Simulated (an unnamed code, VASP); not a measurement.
# Cross-check of V3Mo (Fm-3m) between VASP and the unnamed code, part 2 of 2

Wanted: the spread between two codes on one cell, functional and k mesh. The cell is taken from a series of runs on this material, whose earlier steps may have relaxed, scaled, displaced or heated it; both programs get it as it stands.

VASP 6.6.1 and the unnamed code.

So far: Set-up; the unnamed code: relaxation of cell and atoms, PBEsol.

## (3) VASP: relaxation of cell and atoms, PBEsol

Level of this step: VASP Kohn-Sham DFT of a periodic cell, PBEsol, VASP PAW PBE potentials, recommended, no spin polarisation; plane waves and PAW (V_sv, Mo_sv) (VASP).

The same cell, functional, mesh and smearing now go to VASP, with its own data sets.

Lines of VASP's logs that name or quote its potential files are left out.

Contents of INCAR:

```
ALGO     = Normal         # electronic algorithm
EDIFF    = 1E-7           # SCF threshold, eV
EDIFFG   = -0.01          # ionic threshold
ENCUT    = 600            # plane-wave cutoff, eV
GGA      = PS             # functional
IBRION   = 2              # ionic algorithm
ISIF     = 3              # what is computed and relaxed
ISMEAR   = -1             # smearing method
LASPH    = True           # aspherical terms in the spheres
LCHARG   = False          # write CHGCAR
LREAL    = False          # projectors in reciprocal space
LWAVE    = False          # write WAVECAR
NELM     = 60             # most SCF steps
NSW      = 80             # ionic steps
PREC     = Accurate       # precision mode
SIGMA    = 0.05           # smearing width, eV
```

Contents of POSCAR:

```
V3Mo
1.0
    0.0000000000      3.0240871000      3.0240871000
    3.0240871000      0.0000000000      3.0240871000
    3.0240871000      3.0240871000      0.0000000000
V Mo
3 1
Direct
    0.2500000000      0.2500000000      0.2500000000
    0.7500000000      0.7500000000      0.7500000000
    0.5000000000      0.5000000000      0.5000000000
    0.0000000000      0.0000000000      0.0000000000
```

Contents of KPOINTS:

```
k-points
0
Gamma
  11 11 11
```

PAW data sets: V_sv and Mo_sv (PBE family, release 64).

Started as:

```bash
$ mpirun -np 1 vasp_std > vasp.out
```

Numbers of over 12 decimals in the logs are rounded to 6 here.

Output:

```text
[banner, memory and clock lines left out]
POSCAR found type information on POSCAR V Mo
 POSCAR found :  2 types and       4 ions
|                                                                             |
|                                                                             |
|     You enforced a specific xc type in the INCAR file but a different       |
|     [... a line on the potential file left out ...]
|     I HOPE YOU KNOW WHAT YOU ARE DOING!                                     |
|                                                                             |

 LDA part: xc-table for (Slater+PW92), standard interpolation
 POSCAR, INCAR and KPOINTS ok, starting setup
 FFT: planning ... GRIDC
 FFT: planning ... GRID_SOFT
 FFT: planning ... GRID
 WAVECAR not read
 entering main loop
N       E                     dE             d eps       ncg     rms          rms(c)
DAV:   1     0.842387554130E+03    0.84239E+03   -0.33273E+04  3488   0.214E+03
DAV:   2     0.601793209659E+01   -0.83637E+03   -0.82797E+03  3551   0.674E+02
DAV:   3    -0.455378564892E+02   -0.51556E+02   -0.50224E+02  4716   0.167E+02
DAV:   4    -0.467897998273E+02   -0.12519E+01   -0.12411E+01  4418   0.258E+01
DAV:   5    -0.468156681366E+02   -0.25868E-01   -0.25856E-01  4233   0.349E+00    0.374E+01
DAV:   6    -0.440666118853E+02    0.27491E+01   -0.66179E+01  4662   0.596E+01    0.145E+01
DAV:   7    -0.418458198581E+02    0.22208E+01   -0.37167E+01  4662   0.344E+01    0.941E+00
DAV:   8    -0.413227489397E+02    0.52307E+00   -0.11746E+01  4676   0.181E+01    0.758E+00
DAV:   9    -0.409916426368E+02    0.33111E+00   -0.45573E+00  4501   0.114E+01    0.243E+00
DAV:  10    -0.409657579755E+02    0.25885E-01   -0.75109E-01  4277   0.536E+00    0.188E+00
DAV:  11    -0.409462438067E+02    0.19514E-01   -0.17998E-01  4299   0.267E+00    0.256E-01
DAV:  12    -0.409458593889E+02    0.38442E-03   -0.80732E-03  4357   0.687E-01    0.110E-01
DAV:  13    -0.409457873601E+02    0.72029E-04   -0.91704E-04  4566   0.182E-01    0.796E-02
DAV:  14    -0.409457387520E+02    0.48608E-04   -0.25932E-04  4425   0.133E-01    0.118E-02
DAV:  15    -0.409457379456E+02    0.80635E-06   -0.13065E-05  4477   0.234E-02    0.264E-03
DAV:  16    -0.409457380335E+02   -0.87811E-07   -0.83366E-07  3482   0.659E-03
   1 F= -.40945738E+02 E0= -.40923751E+02  d E =-.409457E+02
       N       E                     dE             d eps       ncg     rms          rms(c)
DAV:   1    -0.440685374605E+02   -0.31228E+01   -0.77446E+01  3514   0.936E+01    0.225E+01
DAV:   2    -0.412732719399E+02    0.27953E+01   -0.16578E+01  3629   0.363E+01    0.485E+00
DAV:   3    -0.411573979533E+02    0.11587E+00   -0.51749E+00  4586   0.127E+01    0.588E+00
DAV:   4    -0.409274197793E+02    0.22998E+00   -0.20430E+00  4599   0.931E+00    0.277E+00
DAV:   5    -0.409387663908E+02   -0.11347E-01   -0.48445E-01  4556   0.582E+00    0.265E+00
DAV:   6    -0.409148726387E+02    0.23894E-01   -0.30193E-01  4296   0.406E+00    0.975E-01
DAV:   7    -0.409098896597E+02    0.49830E-02   -0.29711E-02  4560   0.118E+00    0.185E-01
DAV:   8    -0.409098662751E+02    0.23385E-04   -0.16717E-03  4458   0.257E-01    0.233E-02
DAV:   9    -0.409098629284E+02    0.33468E-05   -0.35205E-05  4843   0.514E-02    0.790E-03
DAV:  10    -0.409098623635E+02    0.56489E-06   -0.27921E-06  4525   0.102E-02    0.557E-03
DAV:  11    -0.409098617667E+02    0.59680E-06   -0.19975E-06  4122   0.875E-03    0.901E-04
DAV:  12    -0.409098617750E+02   -0.83201E-08   -0.37335E-08  2422   0.170E-03
   2 F= -.40909862E+02 E0= -.40888847E+02  d E =0.358763E-01
       N       E                     dE             d eps       ncg     rms          rms(c)
DAV:   1    -0.422358119042E+02   -0.13260E+01   -0.31210E+01  3619   0.615E+01    0.123E+01
DAV:   2    -0.412461188791E+02    0.98969E+00   -0.90487E+00  3831   0.246E+01    0.398E+00
DAV:   3    -0.411008199240E+02    0.14530E+00   -0.38494E+00  4650   0.112E+01    0.358E+00
DAV:   4    -0.409710714640E+02    0.12975E+00   -0.87871E-01  4683   0.591E+00    0.126E+00
DAV:   5    -0.409725339398E+02   -0.14625E-02   -0.12031E-01  4626   0.291E+00    0.121E+00
DAV:   6    -0.409667249196E+02    0.58090E-02   -0.51977E-02  4878   0.191E+00    0.295E-01
DAV:   7    -0.409663376113E+02    0.38731E-03   -0.37971E-03  4660   0.436E-01    0.680E-02
DAV:   8    -0.409663456786E+02   -0.80674E-05   -0.12845E-04  3759   0.109E-01    0.316E-02
DAV:   9    -0.409663392463E+02    0.64323E-05   -0.36818E-05  4515   0.420E-02    0.323E-03
DAV:  10    -0.409663399160E+02   -0.66971E-06   -0.14211E-06  3998   0.100E-02    0.208E-03
DAV:  11    -0.409663402144E+02   -0.29832E-06   -0.26486E-07  3166   0.339E-03    0.445E-04
DAV:  12    -0.409663401210E+02    0.93391E-07   -0.20217E-08  2275   0.108E-03
   3 F= -.40966340E+02 E0= -.40944751E+02  d E =-.206021E-01
[... lines that VASP prints between these steps are left out, but for these:]
 reached required accuracy - stopping structural energy minimisation
```

From OUTCAR (step 3):

```text
 ion  position               nearest neighbor table
   1  0.250  0.250  0.250-   3 2.62   4 2.62   4 2.62   4 2.62   4 2.62   3 2.62   3 2.62   3 2.62

   2  0.750  0.750  0.750-   3 2.62   4 2.62   3 2.62   3 2.62   3 2.62   4 2.62   4 2.62   4 2.62

   3  0.500  0.500  0.500-   1 2.62   2 2.62   1 2.62   1 2.62   1 2.62   2 2.62   2 2.62   2 2.62
                             4 3.02   4 3.02   4 3.02   4 3.02   4 3.02   4 3.02
   4  0.000  0.000  0.000-   1 2.62   2 2.62   2 2.62   2 2.62   2 2.62   1 2.62   1 2.62   1 2.62
                             3 3.02   3 3.02   3 3.02   3 3.02   3 3.02   3 3.02

----------------------------------------------------------------------------------------

  volume of cell :      55.3112

  direct lattice vectors                    reciprocal lattice vectors
     0.000000000  3.024087100  3.024087100    -0.165339153  0.165339153  0.165339153
     3.024087100  0.000000000  3.024087100     0.165339153 -0.165339153  0.165339153
     3.024087100  3.024087100  0.000000000     0.165339153  0.165339153 -0.165339153

 Following reciprocal coordinates:
            Coordinates               Weight
  0.000000  0.000000  0.000000      1.000000
  0.090909  0.000000  0.000000      8.000000
  0.181818  0.000000  0.000000      8.000000
  0.272727  0.000000  0.000000      8.000000
  0.363636  0.000000  0.000000      8.000000
  0.454545  0.000000  0.000000      8.000000
  0.090909  0.090909  0.000000      6.000000
  0.181818  0.090909  0.000000     24.000000
  0.272727  0.090909  0.000000     24.000000
  0.363636  0.090909  0.000000     24.000000
  0.454545  0.090909  0.000000     24.000000
 -0.454545  0.090909  0.000000     24.000000
 -0.363636  0.090909  0.000000     24.000000
 -0.272727  0.090909  0.000000     24.000000
 -0.181818  0.090909  0.000000     24.000000
 -0.090909  0.090909  0.000000     12.000000
[...]
8     -26.6080      2.00000
      9     -26.5973      2.00000
     10     -26.5829      2.00000
     11     -26.4239      2.00000
     12     -26.3180      2.00000
     13     -26.3136      2.00000
     14     -23.4823      2.00000
     15     -23.4416      2.00000
     16     -23.4406      2.00000
     17       5.1267      2.00000
     18       7.5376      2.00000
     19       7.5921      2.00000
     20       7.8342      2.00000
     21       8.5950      2.00000
     22       8.8082      2.00000
     23       8.8990      2.00000
     24      10.5157      1.94404
     25      10.5820      1.80456
     26      10.7287      0.65840
     27      10.7782      0.30840
     28      11.5022      0.00000
     29      12.2882      0.00000
     30      12.9096      0.00000
     31      13.2942      0.00000

 k-point    19 :       0.3636    0.1818    0.0000
  band No.  band energies     occupation
      1     -52.6771      2.00000
      2     -52.5852      2.00000
      3     -52.5288      2.00000
      4     -49.3112      2.00000
      5     -26.8992      2.00000
      6     -26.8898      2.00000
      7     -26.7933      2.00000
      8     -26.5957      2.00000
      9     -26.5806      2.00000
     10     -26.5578      2.00000
     11     -26.4335      2.00000
     12     -26.3195      2.00000
     13     -26.3079      2.00000
     14     -23.4816      2.00000
     15     -23.4406      2.00000
     16     -23.4371      2.00000
     17       5.7337      2.00000
     18       7.6523      2.00000
     19       7.7321      2.00000
     20       7.9355      2.00000
     21       8.4644      2.00000
     22       8.8943      2.00000
     23       9.0523      2.00000
     24      10.3670      1.99707
     25      10.4788      1.97284
     26      10.5409      1.90901
     27      10.5825      1.80255
     28      11.8427      0.00000
     29      12.1411      0.00000
     30      12.2412      0.00000
     31      13.0014      0.00000

 k-point    20 :       0.4545    0.1818    0.0000
  band No.  band energies     occupation
      1     -52.6563      2.00000
      2     -52.5923      2.00000
      3     -52.5415      2.00000
      4     -49.3130      2.00000
      5     -26.9077      2.00000
      6     -26.8788      2.00000
      7     -26.8091      2.00000
      8     -26.6058      2.00000
      9     -26.5885      2.00000
     10     -26.5631      2.00000
     11     -26.4003      2.00000
     12     -26.3213      2.00000
     13     -26.3080      2.00000
     14     -23.4756      2.00000
     15     -23.4426      2.00000
     16     -23.4360      2.00000
     17       6.4277      2.00000
     18       7.4753      2.00000
     19       7.8362      2.00000
     20       8.2964      2.00000
     21       8.5376      2.00000
     22       9.0302      2.00000
     23       9.3140      2.00000
     24      10.0587      1.99999
     25      10.0939      1.99999
     26      10.3329      1.99851
     27      10.3462      1.99806
     28      10.8872      0.04043
     29      12.3655      0.00000
     30      12.7954      0.00000
     31      12.9071      0.00000

 k-point    21 :      -0.4545    0.1818    0.0000
  band No.  band energies     occupation
      1     -52.6432      2.00000
      2     -52.5988      2.00000
      3     -52.5475      2.00000
      4     -49.3138      2.00000
      5     -26.9030      2.00000
      6     -26.8702      2.00000
      7     -26.8060      2.00000
      8     -26.6539      2.00000
      9     -26.5860      2.00000
     10     -26.5597      2.00000
     11     -26.3667      2.00000
     12     -26.3251      2.00000
     13     -26.3144      2.00000
     14     -23.4676      2.00000
     15     -23.4466      2.00000
     16     -23.4375      2.00000
     17       7.0733      2.00000
     18       7.1481      2.00000
     19       7.9164      2.00000
     20       8.5626      2.00000
     21       8.6166      2.00000
     22       9.1453      2.00000
     23       9.6754      2.00000
     24       9.7086      2.00000
     25       9.9125      2.00000
     26       9.9983      2.00000
     27      10.1561      1.99996
     28      10.3527      1.99779
     29      12.5767      0.00000
     30      12.6560      0.00000
     31      12.7379      0.00000

 [... further k-points ...]

------------------------ aborting loop because EDIFF is reached ----------------------------------------

  FORCE on cell =-STRESS in cart. coord.  units (eV):
  Direction    XX          YY          ZZ          XY          YZ          ZX
  --------------------------------------------------------------------------------------
  augment   254.23238   254.23238   254.23238     0.00001     0.00001     0.00001
  -------------------------------------------------------------------------------------
  Total       -0.0202014     -0.0202014     -0.0202014      0.0000000      0.0000000      0.0000000
  in kB       -0.5991530     -0.5991530     -0.5991530      0.0000000      0.0000000      0.0000000
  external PRESSURE =      -0.5991530 kB  Pullay stress =       0.0000000 kB

 VOLUME and BASIS-vectors are now :
 -----------------------------------------------------------------------------
  energy-cutoff  :      600.00
  volume of cell :       54.02
      direct lattice vectors                 reciprocal lattice vectors
     0.000000000  3.000369173  3.000369173    -0.166646160  0.166646160  0.166646160
     3.000369173  0.000000000  3.000369173     0.166646160 -0.166646160  0.166646160
     3.000369173  3.000369173  0.000000000     0.166646160  0.166646160 -0.166646160

 POSITION                                       TOTAL-FORCE (eV/Angst)
 -----------------------------------------------------------------------------------
      1.50018      1.50018      1.50018         0.000000      0.000000      0.000000
      4.50055      4.50055      4.50055        -0.000000     -0.000000     -0.000000
      3.00037      3.00037      3.00037         0.000000      0.000000      0.000000
      0.00000      0.00000      0.00000         0.000000      0.000000      0.000000
 -----------------------------------------------------------------------------------
    total drift:                                0.000000      0.000000      0.000000

  FREE ENERGIE OF THE ION-ELECTRON SYSTEM (eV)
  ---------------------------------------------------
  free  energy   TOTEN  =       -40.9663401210 eV

  energy  without entropy=      -40.9231619718  energy(sigma->0) =      -40.94475105

 reached required accuracy - stopping structural energy minimisation

[... 3 further parts left out ...]
```

This run has no spin polarisation, so a moment on V, if there is one, isn't seen. Its electron count is odd, so without a moment it is a metal by construction.

## (4) Side by side

Known differences besides the potentials themselves: the cutoff is 420 eV in the unnamed code and 600 eV in VASP; the unnamed code makes its cores anew for this functional, VASP keeps those of its PBE data sets; the unnamed code adds a Pulay correction to the stress that steers its cell, VASP none. Total energies have different zeros and are not compared.

The two programs side by side:

```
                                         quantity  unnamed  VASP  difference
                                      volume (Å³)   53.96  54.02     -0.11 %
edge a after relaxation, in the typed setting (Å)   4.242  4.243     -0.04 %
```

## (5) Results

| Item | Value |
| --- | --- |
| difference in volume (relaxation of cell and atoms, PBEsol) | -0.11 % |

The difference in volume is -0.11 % (relaxation of cell and atoms, PBEsol), within the 1.2 % picked in this series as the mark of a large difference, as far as the stopping tolerances let one tell. Such differences can come from data sets, numerical settings and the points named under the comparisons, not from the functional's error against experiment.

[Lines on the potential files, build, host, timing and source positions are cut from VASP's logs without a mark.]

[Logs are printed without paths, hosts, clocks, repeated set-up lines and the standing remarks that a program may print on its own settings, such as how far it seeks lower states.]

[Hosts, paths, dates, database ids (printed as entryN), source tags and the programs' standing remarks are cut or masked in the printed files.]

[VASP runs that did not converge can be left out without a line of their own.]
